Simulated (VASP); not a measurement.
# Ca3Mg (P-6m2) in VASP: a series of runs, part 2 of 2

VASP 6.6.1.

### 3 Single point, PBEsol (Mg replaced by Ba, lengths x 1.066, strained and moved within the space group)

File INCAR:

```
PREC = Accurate
ENCUT = 520
EDIFF = 1E-7
ISMEAR = 0
SIGMA = 0.1
LREAL = F
LASPH = T
NELM = 100
ALGO = Normal
ISIF = 2
LWAVE = F
LCHARG = F
GGA = PS
NBANDS = 28
```

File KPOINTS:

```
Automatic mesh
0
Gamma
  6 6 2
```

File POSCAR:

```
BaCa3
1.0
    4.2607964565      0.0000000000      0.0000000000
   -2.1303982282      3.6899579717      0.0000000000
    0.0000000000      0.0000000000     13.3768806297
Ca Ba
3 1
Direct
    0.6666666700      0.3333333300      0.0000000000
    0.0000000000      0.0000000000      0.2704730000
    0.0000000000      0.0000000000      0.7295270000
    0.6666666700      0.3333333300      0.5000000000
```

Potentials or basis: VASP PAW PBE potentials, release 64 (Ca_sv, Ba_sv).

Launch:

```sh
cat potpaw_PBE.64/Ca_sv/POTCAR potpaw_PBE.64/Ba_sv/POTCAR > POTCAR
mpirun -np 1 vasp_std > vasp.out
```

Run time: 46 s. Hardware: 1 thread of Intel Xeon 6975P-C (Granite Rapids), shared host; peak memory 0.33 GiB.

Results (log left out):

- Free energy: -7.9048 eV
- Pressure: -1.6 GPa
- Largest force: 0.566 eV/Å
- Band gap on the k mesh: none (metal or under the smearing width)

Forces in eV/Å, atoms in the order of the input:
```
Ca   0.000  0.000  0.000
Ca   0.000  0.000 -0.566
Ca   0.000  0.000  0.566
Ba   0.000  0.000  0.000
```

Stress tensor (GPa, compression positive):
```
-1.98  0.00  0.00
 0.00 -1.98  0.00
 0.00  0.00 -0.95
```

Levels at points of the mesh, in eV from the Fermi level:
| k point | band 17 | band 18 | band 19 | band 20 | band 21 | band 22 | band 23 | band 24 |
| --- | --- | --- | --- | --- | --- | --- | --- | --- |
| (0.00, 0.00, 0.00) | -3.54 | -2.58 | -2.48 | -0.91 | 0.19 | 1.11 | 1.62 | 1.74 |
| (0.50, 0.00, 0.00) | -1.12 | -1.00 | -0.64 | -0.58 | 0.08 | 0.10 | 0.23 | 0.49 |
| (0.00, 0.00, 0.50) | -3.32 | -3.22 | -1.60 | -1.44 | 0.19 | 1.09 | 1.73 | 1.73 |
| (0.50, 0.00, 0.50) | -1.11 | -0.99 | -0.74 | -0.45 | -0.10 | -0.01 | 0.46 | 0.56 |

Caveat: the PAW data sets were made with another functional, which shifts forces and pressure a little. The run has no spin-orbit coupling, so splittings on Ba are missing.

### 4 Single point, PBEsol (strained and moved within the space group)

File INCAR:

```
PREC = Accurate ; ENCUT = 520
EDIFF = 1E-6 ; ISMEAR = 0
SIGMA = 0.1 ; LREAL = F
LASPH = T ; NELM = 100
ALGO = Normal ; ISIF = 2
LWAVE = F ; LCHARG = F
GGA = PS ; NBANDS = 24
```

File KPOINTS:

```
regular mesh
0
Gamma
  12 12 4
```

File POSCAR:

```
Ca3Mg
1.0
    3.7385881157      0.0000000000      0.0000000000
   -1.8692940579      3.2377122825      0.0000000000
    0.0000000000      0.0000000000     11.3780053832
Ca Mg
3 1
Direct
    0.6666666700      0.3333333300      0.0000000000
    0.0000000000      0.0000000000      0.2586678399
    0.0000000000      0.0000000000      0.7413321601
    0.6666666700      0.3333333300      0.5000000000
```

Potentials or basis: VASP PAW PBE potentials, release 64 (Ca_sv, Mg).

Launch:

```sh
cat potpaw_PBE.64/Ca_sv/POTCAR potpaw_PBE.64/Mg/POTCAR > POTCAR
mpirun -np 1 vasp_std > vasp.out
```

OUTCAR:

```text
PREC = Accurate
   ENCUT = 520
   EDIFF = 1E-6
   ISMEAR = 0
   LREAL = F
   LASPH = T
   NELM = 100
   ISIF = 2
   GGA = PS

 ion  position               nearest neighbor table
   1  0.667  0.333  0.000-
   2  0.000  0.000  0.259-
   3  0.000  0.000  0.741-
   4  0.667  0.333  0.500-

  LATTYP: Found a hexagonal cell.
 ALAT       =     3.7385881157
 C/A-ratio  =     3.0433963387

  Lattice vectors:

 A1 = (   3.7385881157,   0.0000000000,   0.0000000000)
 A2 = (  -1.8692940579,   3.2377122825,   0.0000000000)
 A3 = (   0.0000000000,   0.0000000000,  11.3780053832)

Analysis of symmetry for initial positions (statically):
=====================================================================
 Subroutine PRICEL returns:
 Original cell was already a primitive cell.

 Routine SETGRP: Setting up the symmetry group for a
 hexagonal supercell.

 Subroutine GETGRP returns: Found 12 space group operations
 (whereof 12 operations were pure point group operations)
 out of a pool of 24 trial point group operations.

The static configuration has the point symmetry D_3h.

Analysis of symmetry for dynamics (positions and initial velocities):
=====================================================================
 Subroutine PRICEL returns:
 Original cell was already a primitive cell.

 Routine SETGRP: Setting up the symmetry group for a
 hexagonal supercell.

 Subroutine GETGRP returns: Found 12 space group operations
 (whereof 12 operations were pure point group operations)
 out of a pool of 24 trial point group operations.

The dynamic configuration has the point symmetry D_3h.

 Subroutine INISYM returns: Found 12 space group operations
 (whereof 12 operations are pure point group operations),
[... 109 lines left out ...]
   TEBEG  =    0.0;   TEEND  =   0.0 temperature during run
   PSTRESS=    0.0 pullay stress
   NELECT =      32.0000    total number of electrons
   NUPDOWN=      -1.0000    fix difference up-down
   EMIN   =  10.00;   EMAX   =-10.00  energy-range for DOS
   EFERMI =   0.00;   METHOD = LEGACY
   ISMEAR =     0;   SIGMA  =   0.10  broadening in eV -4-tet -1-fermi 0-gaus
   EFERMI_NEDOS =   21; number of points for ismear=-14 and -15
   IALGO  =     38    algorithm
   IMIX   =      4    mixing-type and parameters
     AMIX     =   0.40;   BMIX     =  1.00
     AMIX_MAG =   1.60;   BMIX_MAG =  1.00
  volume/ion in A,a.u.               =      34.43       232.35
  Fermi-wavevector in a.u.,A,eV,Ry     =   1.006439  1.901894 13.781608  1.012920
  Thomas-Fermi vector in A             =   2.139182
   LORBIT       =      0    0 simple, 1 ext, 2 COOP (PROOUT), +10 PAW based schemes
   GGA     = PS    functional components
   LHFCALC =     F    Hartree Fock is set to
   AEXX    =    0.0000 exact exchange contribution
   IVDW    =     0    specifies the selected vdW correction
   LEPSILON=     F    determine dielectric tensor
   LRPA    =     F    only Hartree local field effects (RPA)
 non-spin polarized calculation
 Gauss-broadening in eV      SIGMA  =   0.10
  energy-cutoff  :      520.00
  volume of cell :      137.72
 maximum number of plane-waves:      3732
 NGX is ok and might be reduce to    28
   NGX = 13   NGY = 13   NGZ = 43

 number of electron      32.0000003 magnetization

 Free energy of the ion-electron system (eV)
  ---------------------------------------------------
  ext. energy  EPLUGINS =         0.00000000
  ---------------------------------------------------
  free energy    TOTEN  =        -7.90107864 eV

  energy without entropy =       -7.87799904  energy(sigma->0) =       -7.88953884

 E-fermi :   2.3292     XC(G=0):  -8.2024

 val. band max:        2.3273046077   @ k =   0.4167   0.0833   0.2500
 cond. band min:       2.3365200242   @ k =   0.0000   0.0000   0.0000
 fundamental gap:      0.0092154165
 Fermi energy:         2.3291597370

 k-point     1 :       0.0000    0.0000    0.0000
  band No.  band energies     occupation
      1     -39.1799      2.00000
      2     -39.1771      2.00000
      3     -39.1216      2.00000
      4     -20.3576      2.00000
      5     -20.2833      2.00000
      6     -20.1785      2.00000
[... 637 lines left out ...]
     23       4.9331      0.00000
     24       5.2629      0.00000

 [... further k-points ...]
[... 5 lines left out ...]
  --------------------------------------------------------------------------------------
  -------------------------------------------------------------------------------------
  Total        0.6741666      0.6741666      1.7702717     -0.0000000      0.0000000      0.0000000
  in kB        7.8427039      7.8427039     20.5938947     -0.0000000      0.0000000      0.0000000
  external PRESSURE =      12.0931008 kB  Pullay stress =       0.0000000 kB

 VOLUME and BASIS-vectors are now :
 -----------------------------------------------------------------------------
  energy-cutoff  :      520.00
  volume of cell :      137.72
      direct lattice vectors                 reciprocal lattice vectors
     3.738588116  0.000000000  0.000000000     0.267480656  0.154430028  0.000000000
    -1.869294058  3.237712282  0.000000000     0.000000000  0.308860057  0.000000000
     0.000000000  0.000000000 11.378005383     0.000000000  0.000000000  0.087888867

 POSITION                                       TOTAL-FORCE (eV/Angst)
 -----------------------------------------------------------------------------------
      1.86929      1.07924      0.00000        -0.000000     -0.000000     -0.000000
      0.00000      0.00000      2.94312         0.000000     -0.000000      0.365419
      0.00000      0.00000      8.43488         0.000000     -0.000000     -0.365419
      1.86929      1.07924      5.68900         0.000000      0.000000     -0.000000
 -----------------------------------------------------------------------------------
    total drift:                               -0.000017      0.000010     -0.000000

  FREE ENERGIE OF THE ION-ELECTRON SYSTEM (eV)
  ---------------------------------------------------
  free  energy   TOTEN  =        -7.9010786440 eV

  energy  without entropy=       -7.8779990415  energy(sigma->0) =       -7.88953884
```

stdout:

```text
POSCAR found type information on POSCAR CaMg
 POSCAR found :  2 types and       4 ions
 scaLAPACK will be used
 -----------------------------------------------------------------------------
|                                                                             |
|                                                                             |
|     You enforced a specific xc type in the INCAR file but a different       |
|     I HOPE YOU KNOW WHAT YOU ARE DOING!                                     |
|                                                                             |
 -----------------------------------------------------------------------------

 LDA part: xc-table for (Slater+PW92), standard interpolation
 POSCAR, INCAR and KPOINTS ok, starting setup
 FFT: planning ... GRIDC
 FFT: planning ... GRID_SOFT
 FFT: planning ... GRID
 WAVECAR not read
 entering main loop
```

Run time: 82 s. Hardware: 1 thread of Intel Xeon 6975P-C (Granite Rapids), shared host; peak memory 0.35 GiB.

What came out:

| Item | Value |
| --- | --- |
| Free energy | -7.9011 eV |
| Pressure | 1.2 GPa |
| Largest force | 0.365 eV/Å |
| Band gap on the k mesh | none (metal or under the smearing width) |

Forces on the atoms (eV/Å):
```
Ca   0.000  0.000  0.000
Ca   0.000  0.000  0.365
Ca   0.000  0.000 -0.365
Mg   0.000  0.000  0.000
```

Caveat: the PAW data sets were made with another functional, which shifts forces and pressure a little.

### 5 Summary

```tsv
level	potentials or basis	cell	k mesh	gap on the mesh (eV)	pressure (GPa)	largest force (eV/Å)
r2SCAN	VASP PAW PBE potentials, release 64 (Ca_sv, Mg)	functional r2SCAN, strained and moved within the space group	12 × 12 × 4	none	1.1	0.07
PBEsol	VASP PAW PBE potentials, release 64 (Ca_sv, Ba_sv)	Mg replaced by Ba, lengths x 1.066, strained and moved within the space group	6 × 6 × 2	none	-1.6	0.57
PBEsol	VASP PAW PBE potentials, release 64 (Ca_sv, Mg)	strained and moved within the space group	12 × 12 × 4	none	1.2	0.37
```

Alike in all rows: task single point; no spin polarisation; cutoff (eV) 520; smearing gaussian 0.1 eV.

Caveats: the PAW data sets were made with another functional, which shifts forces and pressure a little.

Total energies depend on the potentials used, so only differences within one code and one set of settings carry meaning.
